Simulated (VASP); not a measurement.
# CdS (Cc) in VASP: single point with LDA

Aim: the single point of CdS with LDA.

All numbers are computed with VASP 6.6.1; they aren't measurements. Logs are shortened: lines on timing, memory, paths and dates and some standing lists are left out, and cuts for length are marked.

**1. The cell of the first run**

The typed cell holds 4 atoms: a = 4.164 Å, b = 4.164 Å, c = 6.768 Å, α = 90.00°, β = 90.00°, γ = 120.00°.

**2. Single point, LDA**

INCAR reads:

```
SYSTEM = CdS
PREC = Accurate ; ENCUT = 500
EDIFF = 1E-6 ; ISMEAR = -1
SIGMA = 0.01 ; LREAL = .False.
LASPH = .True. ; NELM = 120
ALGO = Normal ; ISIF = 2
LWAVE = .False. ; LCHARG = .False.
NBANDS = 26 ; GGA_COMPAT = .False.
```

KPOINTS reads:

```
Automatic mesh
0
Gamma
  2 2 2
  0.25 0.25 0.25
```

POSCAR reads:

```
CdS
1.0
    4.1638921228     -0.0000000309      0.0000000000
   -2.0819460346      3.6060363724      0.0000000000
    0.0000000000      0.0000000000      6.7675066400
Cd S
2 2
Direct
    0.6727039193      0.3270731603      0.4987143807
    0.3270731603      0.6727039193      0.9987143807
    0.6634163922      0.3368065281      0.8782856193
    0.3368065281      0.6634163922      0.3782856193
```

Potentials or basis: VASP PAW LDA potentials, release 64 (Cd, S).

Launch:

```sh
cat potpaw_LDA.64/Cd/POTCAR potpaw_LDA.64/S/POTCAR > POTCAR
mpirun -np 1 vasp_std > vasp.out
```

OUTCAR:

```text
SYSTEM = CdS
   PREC = Accurate
   ENCUT = 500
   EDIFF = 1E-6
   ISMEAR = -1
   LREAL = .False.
   LASPH = .True.
   NELM = 120
   ISIF = 2

 ion  position               nearest neighbor table
   1  0.673  0.327  0.499-   4 2.53   4 2.53   4 2.56   3 2.57
   2  0.327  0.673  0.999-   3 2.53   3 2.53   3 2.56   4 2.57
   3  0.663  0.337  0.878-   2 2.53   2 2.53   2 2.56   1 2.57
   4  0.337  0.663  0.378-   1 2.53   1 2.53   1 2.56   2 2.57

  LATTYP: Found a hexagonal cell.
 ALAT       =     4.1638921228
 C/A-ratio  =     1.6252838547

  Lattice vectors:

 A1 = (   4.1638921228,  -0.0000000309,   0.0000000000)
 A2 = (  -2.0819460346,   3.6060363724,   0.0000000000)
 A3 = (   0.0000000000,   0.0000000000,   6.7675066400)

Analysis of symmetry for initial positions (statically):
=====================================================================
 Subroutine PRICEL returns:
 Original cell was already a primitive cell.

 Routine SETGRP: Setting up the symmetry group for a
 hexagonal supercell.

 Subroutine GETGRP returns: Found  2 space group operations
 (whereof  1 operations were pure point group operations)
 out of a pool of 24 trial point group operations.

The static configuration has the point symmetry C_1 .
 The point group associated with its full space group is C_1h.

Analysis of symmetry for dynamics (positions and initial velocities):
=====================================================================
 Subroutine PRICEL returns:
 Original cell was already a primitive cell.

 Routine SETGRP: Setting up the symmetry group for a
 hexagonal supercell.

 Subroutine GETGRP returns: Found  2 space group operations
 (whereof  1 operations were pure point group operations)
 out of a pool of 24 trial point group operations.

The dynamic configuration has the point symmetry C_1 .
 The point group associated with its full space group is C_1h.

 Subroutine INISYM returns: Found  2 space group operations
 (whereof  1 operations are pure point group operations),
 and found     1 'primitive' translations

----------------------------------------------------------------------------------------

                                     Primitive cell

  volume of cell :     101.6151

  direct lattice vectors                    reciprocal lattice vectors
     4.163892123 -0.000000031  0.000000000     0.240159921  0.138656393  0.000000000
    -2.081946035  3.606036372  0.000000000     0.000000002  0.277312789  0.000000000
     0.000000000  0.000000000  6.767506640     0.000000000  0.000000000  0.147764909

  length of vectors
     4.163892123  4.163892123  6.767506640     0.277312789  0.277312789  0.147764909

  position of ions in fractional coordinates (direct lattice)
     0.672703919  0.327073160  0.498714381
     0.327073160  0.672703919  0.998714381
     0.663416392  0.336806528  0.878285619
     0.336806528  0.663416392  0.378285619

  ion indices of the primitive-cell ions
   primitive index   ion index
                 1           1
                 2           2
                 3           3
                 4           4

----------------------------------------------------------------------------------------

 KPOINTS: Automatic mesh

Automatic generation of k-mesh.
 Grid dimensions read from file:
 generate k-points for:    2    2    2

 Generating k-lattice:

  Cartesian coordinates                     Fractional coordinates (reciprocal lattice)
     0.120079961  0.069328196  0.000000000     0.500000000 -0.000000000  0.000000000
     0.000000001  0.138656395  0.000000000    -0.000000000  0.500000000  0.000000000
     0.000000000  0.000000000  0.073882454     0.000000000  0.000000000  0.500000000

  Length of vectors
     0.138656395  0.138656395  0.073882454

  Shift w.r.t. Gamma in fractional coordinates (k-lattice)
     0.250000000  0.250000000  0.250000000

 Subroutine IBZKPT returns following result:
 ===========================================

 Found     28 irreducible k-points:

 Following reciprocal coordinates:
            Coordinates               Weight
  0.125000  0.125000  0.125000      2.000000
 -0.125000  0.250000  0.125000      4.000000
 -0.250000  0.125000  0.125000      4.000000
 -0.125000 -0.125000  0.125000      2.000000
 -0.375000  0.125000  0.125000      4.000000
 -0.125000 -0.250000  0.125000      4.000000
[... 16 lines left out ...]
  0.125000  0.250000 -0.375000      4.000000
 -0.250000  0.375000 -0.375000      4.000000
 [... further k-points ...]
   k-points           NKPTS =     28   k-points in BZ     NKDIM =     28   number of bands    NBANDS=     26
   number of dos      NEDOS =    301   number of ions     NIONS =      4
   total plane-waves  NPLWV =  45000
   dimension x,y,z NGX =    30 NGY =   30 NGZ =   50
   dimension x,y,z NGXF=    60 NGYF=   60 NGZF=  100
   ions per type =               2   2
   NGX,Y,Z   is equivalent  to a cutoff of  11.98, 11.98, 12.28 a.u.
   NGXF,Y,Z  is equivalent  to a cutoff of  23.96, 23.96, 24.57 a.u.
 SYSTEM =  CdS
   PREC   = accura    normal or accurate (medium, high low for compatibility)
   ISTART =      0    job   : 0-new  1-cont  2-samecut
   ICHARG =      2    charge: 1-file 2-atom 10-const
   ISPIN  =      1    spin polarized calculation?
   LNONCOLLINEAR =      F non collinear calculations
   LSORBIT =      F    spin-orbit coupling
   LASPH  =      T    aspherical Exc in radial PAW
   ENCUT  =  500.0 eV  36.75 Ry    6.06 a.u.   7.59  7.59 12.34*2*pi/ulx,y,z
   NELM   =    120;   NELMIN=  2; NELMDL= -5     # of ELM steps
   EDIFF  = 0.1E-05   stopping-criterion for ELM
   LREAL  =      F    real-space projection
   EDIFFG = 0.1E-04   stopping-criterion for IOM
   NSW    =      0    number of steps for IOM
   IBRION =     -1    ionic relax: 0-MD 1-quasi-New 2-CG
   NFREE  =      0    steps in history (QN), initial steepest desc. (CG)
   ISIF   =      2    stress and relaxation
   ISYM   =      2    0-nonsym 1-usesym 2-fastsym
   POTIM  = 0.5000    time-step for ionic-motion
   TEBEG  =    0.0;   TEEND  =   0.0 temperature during run
   PSTRESS=    0.0 pullay stress
   NELECT =      36.0000    total number of electrons
   NUPDOWN=      -1.0000    fix difference up-down
   EMIN   =  10.00;   EMAX   =-10.00  energy-range for DOS
   EFERMI =   0.00;   METHOD = LEGACY
   ISMEAR =    -1;   SIGMA  =   0.01  broadening in eV -4-tet -1-fermi 0-gaus
   EFERMI_NEDOS =   21; number of points for ismear=-14 and -15
   IALGO  =     38    algorithm
   IMIX   =      4    mixing-type and parameters
     AMIX     =   0.40;   BMIX     =  1.00
     AMIX_MAG =   1.60;   BMIX_MAG =  1.00
  volume/ion in A,a.u.               =      25.40       171.43
  Fermi-wavevector in a.u.,A,eV,Ry     =   1.158394  2.189047 18.257336  1.341876
  Thomas-Fermi vector in A             =   2.294996
   LORBIT       =      0    0 simple, 1 ext, 2 COOP (PROOUT), +10 PAW based schemes
   GGA     = CA    functional components
   LHFCALC =     F    Hartree Fock is set to
   AEXX    =    0.0000 exact exchange contribution
   IVDW    =     0    specifies the selected vdW correction
   LEPSILON=     F    determine dielectric tensor
   LRPA    =     F    only Hartree local field effects (RPA)
 non-spin polarized calculation
  energy-cutoff  :      500.00
  volume of cell :      101.62
 maximum number of plane-waves:      2596
 NGX is ok and might be reduce to    30
   NGX = 15   NGY = 15   NGZ = 25

 number of electron      36.0000002 magnetization

 Free energy of the ion-electron system (eV)
  ---------------------------------------------------
  ext. energy  EPLUGINS =         0.00000000
  ---------------------------------------------------
  free energy    TOTEN  =       -15.04394915 eV

  energy without entropy =      -15.04394915  energy(sigma->0) =      -15.04394915

 E-fermi :   0.7275     XC(G=0):  -9.4816

 val. band max:        0.4990231974   @ k =  -0.2500   0.1250   0.1250
 cond. band min:       3.5422998239   @ k =  -0.2500   0.1250   0.1250
 fundamental gap:      3.0432766265
 Fermi energy:         0.7274995664

 k-point     1 :       0.1250    0.1250    0.1250
  band No.  band energies     occupation
      1     -11.1754      2.00000
      2     -10.8651      2.00000
      3      -6.6850      2.00000
      4      -6.6783      2.00000
      5      -6.6289      2.00000
      6      -6.6078      2.00000
[... 18 lines left out ...]
     25       8.5882      0.00000
     26       9.0308      0.00000

 k-point     2 :      -0.1250    0.2500    0.1250
  band No.  band energies     occupation
      1     -11.1766      2.00000
      2     -10.8666      2.00000
      3      -6.7031      2.00000
      4      -6.6836      2.00000
      5      -6.6226      2.00000
      6      -6.6095      2.00000
[... 18 lines left out ...]
     25       8.5085      0.00000
     26       9.0735      0.00000

 k-point     3 :      -0.2500    0.1250    0.1250
  band No.  band energies     occupation
      1     -11.1766      2.00000
      2     -10.8666      2.00000
      3      -6.7032      2.00000
      4      -6.6836      2.00000
      5      -6.6227      2.00000
      6      -6.6095      2.00000
[... 18 lines left out ...]
     25       8.5081      0.00000
     26       9.0738      0.00000

 k-point     4 :      -0.1250   -0.1250    0.1250
  band No.  band energies     occupation
      1     -11.1754      2.00000
      2     -10.8651      2.00000
      3      -6.6855      2.00000
      4      -6.6783      2.00000
      5      -6.6289      2.00000
      6      -6.6077      2.00000
[... 18 lines left out ...]
     25       8.5875      0.00000
     26       9.0315      0.00000
[... 496 lines left out ...]
      1     -10.9638      2.00000
      2     -10.8729      2.00000
      3      -6.6275      2.00000
      4      -6.6205      2.00000
      5      -6.5771      2.00000
      6      -6.5635      2.00000
[... 18 lines left out ...]
     25       8.6077      0.00000
     26       9.2182      0.00000

 k-point    23 :       0.1250    0.2500   -0.3750
  band No.  band energies     occupation
      1     -10.9627      2.00000
      2     -10.8716      2.00000
      3      -6.6272      2.00000
      4      -6.6124      2.00000
      5      -6.5738      2.00000
      6      -6.5526      2.00000
[... 18 lines left out ...]
     25       8.5963      0.00000
     26       9.1715      0.00000

 k-point    24 :      -0.2500    0.3750   -0.3750
  band No.  band energies     occupation
      1     -10.9650      2.00000
      2     -10.8744      2.00000
      3      -6.6326      2.00000
      4      -6.6286      2.00000
      5      -6.5810      2.00000
      6      -6.5675      2.00000
[... 18 lines left out ...]
     25       8.5929      0.00000
     26       9.2038      0.00000

 [... further k-points ...]

------------------------ aborting loop because EDIFF is reached ----------------------------------------

  FORCE on cell =-STRESS in cart. coord.  units (eV):
  Direction    XX          YY          ZZ          XY          YZ          ZX
  --------------------------------------------------------------------------------------
  -------------------------------------------------------------------------------------
  Total       -2.6735730     -2.5510096     -2.1238760      0.1061430      0.0055147      0.0031839
  in kB      -42.1545413    -40.2220701    -33.4874035      1.6735692      0.0869513      0.0502012
  external PRESSURE =     -38.6213383 kB  Pullay stress =       0.0000000 kB

 VOLUME and BASIS-vectors are now :
 -----------------------------------------------------------------------------
  energy-cutoff  :      500.00
  volume of cell :      101.62
      direct lattice vectors                 reciprocal lattice vectors
     4.163892123 -0.000000031  0.000000000     0.240159921  0.138656393  0.000000000
    -2.081946035  3.606036372  0.000000000     0.000000002  0.277312789  0.000000000
     0.000000000  0.000000000  6.767506640     0.000000000  0.000000000  0.147764909

 POSITION                                       TOTAL-FORCE (eV/Angst)
 -----------------------------------------------------------------------------------
      2.12012      1.17944      3.37505        -0.078024      0.050473      0.000071
     -0.03864      2.42579      6.75881         0.082723     -0.042334      0.000071
      2.06118      1.21454      5.94380        -0.050318      0.023625     -0.000071
      0.02123      2.39230      2.56005         0.045619     -0.031764     -0.000071
 -----------------------------------------------------------------------------------
    total drift:                                0.000019      0.000032     -0.001403

  FREE ENERGIE OF THE ION-ELECTRON SYSTEM (eV)
  ---------------------------------------------------
  free  energy   TOTEN  =       -15.0439491500 eV

  energy  without entropy=      -15.0439491500  energy(sigma->0) =      -15.04394915
```

It took 87 s on 1 thread of Intel Xeon 8259CL, shared host; peak memory 0.2 GiB.

Results:

```yaml
Free_energy: -15.0439 eV
Pressure: -3.9 GPa
Largest_force: 0.093 eV/Å
Band_gap_on_the_k_mesh: 3.04 eV
```

Forces on the atoms (eV/Å):
```
Cd  -0.078  0.050  0.000
Cd   0.083 -0.042  0.000
S   -0.050  0.024  0.000
S    0.046 -0.032  0.000
```

Stress tensor (GPa, compression positive):
```
-4.22  0.17  0.01
 0.17 -4.02  0.01
 0.01  0.01 -3.35
```

Levels at points of the mesh, in eV from the valence-band top:
```csv
k point,band 14,band 15,band 16,band 17,band 18,band 19,band 20,band 21,band 22,band 23
"(0.12, 0.12, 0.12)",-1.63,-1.53,-0.82,-0.06,0.00,3.05,4.25,5.90,6.31,7.18
```

Caveat: the k points lie up to 0.87 Å⁻¹ apart; a shifted mesh leaves out Γ, where band edges can lie. A k mesh can miss the band edges.
